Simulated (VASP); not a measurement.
Set up this calculation in VASP 6.6.1, as the native input.

```yaml
Task: density of states
Functional: PBE
Potentials_or_basis: VASP PAW PBE potentials, release 64 (Lu, Sb)
Cutoff: 520 eV
k_mesh: 10 × 10 × 10
Occupations: methfessel-paxton, width 0.1 eV
Spin: no spin polarisation
k_mesh_for_the_DOS: 15 × 15 × 15
Occupations_for_the_DOS: tetrahedron
Further_INCAR_settings: ALGO = Fast; EDIFF = 1e-06; NBANDS = 22
```

Crystal: LuSb.

```
Lu Sb
1.0
     0.00000    3.00067    3.00067
     3.00067    0.00000    3.00067
     3.00067    3.00067    0.00000
Lu Sb
1 1
Direct
  0.00000 0.00000 0.00000
  0.50000 0.50000 0.50000
```

The cell is a database's computed one.

The input as run:

POSCAR

```
LuSb                                    
1.0
   -0.0000000000      3.0006658653      3.0006658653
    3.0006658653      0.0000000000      3.0006658653
    3.0006658653      3.0006658653      0.0000000000
  Lu              Sb            
     1     1
Direct
     1.0000000000000000    0.0000000000000000    0.0000000000000000
     0.5000000000000000    0.5000000000000000    0.5000000000000000
```

INCAR.step1

```
PREC = Accurate
ENCUT = 520
EDIFF = 1E-6
ISMEAR = 1
SIGMA = 0.1
LREAL = False
LASPH = True
NELM = 80
ALGO = Fast
ISIF = 2
LWAVE = False
LCHARG = True
GGA = PE
NBANDS = 22
```

KPOINTS.step1

```
Automatic mesh
0
Gamma
  10 10 10
```

INCAR.step2

```
PREC = Accurate
ENCUT = 520
EDIFF = 1E-6
ISMEAR = -5
SIGMA = 0.1
LREAL = False
LASPH = True
NELM = 80
ALGO = Fast
ISIF = 2
LWAVE = False
LCHARG = False
GGA = PE
LORBIT = 10
NBANDS = 22
NEDOS = 2001
ICHARG = 11
```

KPOINTS.step2

```
Automatic mesh
0
Gamma
  15 15 15
```

Potentials or basis: VASP PAW PBE potentials, release 64 (Lu, Sb).

Launch:

```console
$ cat potpaw_PBE.64/Lu/POTCAR potpaw_PBE.64/Sb/POTCAR > POTCAR
$ cp INCAR.step1 INCAR
$ cp KPOINTS.step1 KPOINTS
$ mpirun -np 1 vasp_std > vasp.out
$ cp INCAR.step2 INCAR
$ cp KPOINTS.step2 KPOINTS
$ mpirun -np 1 vasp_std > vasp.out
```

It gave:

* Valence electrons inside the program's atomic spheres: Lu 23.11; Sb 2.61

Wall time 98 s on 1 thread of Intel(R) Xeon(R) 6975P-C (Granite Rapids) (shared host), peak memory 0.28 GiB.
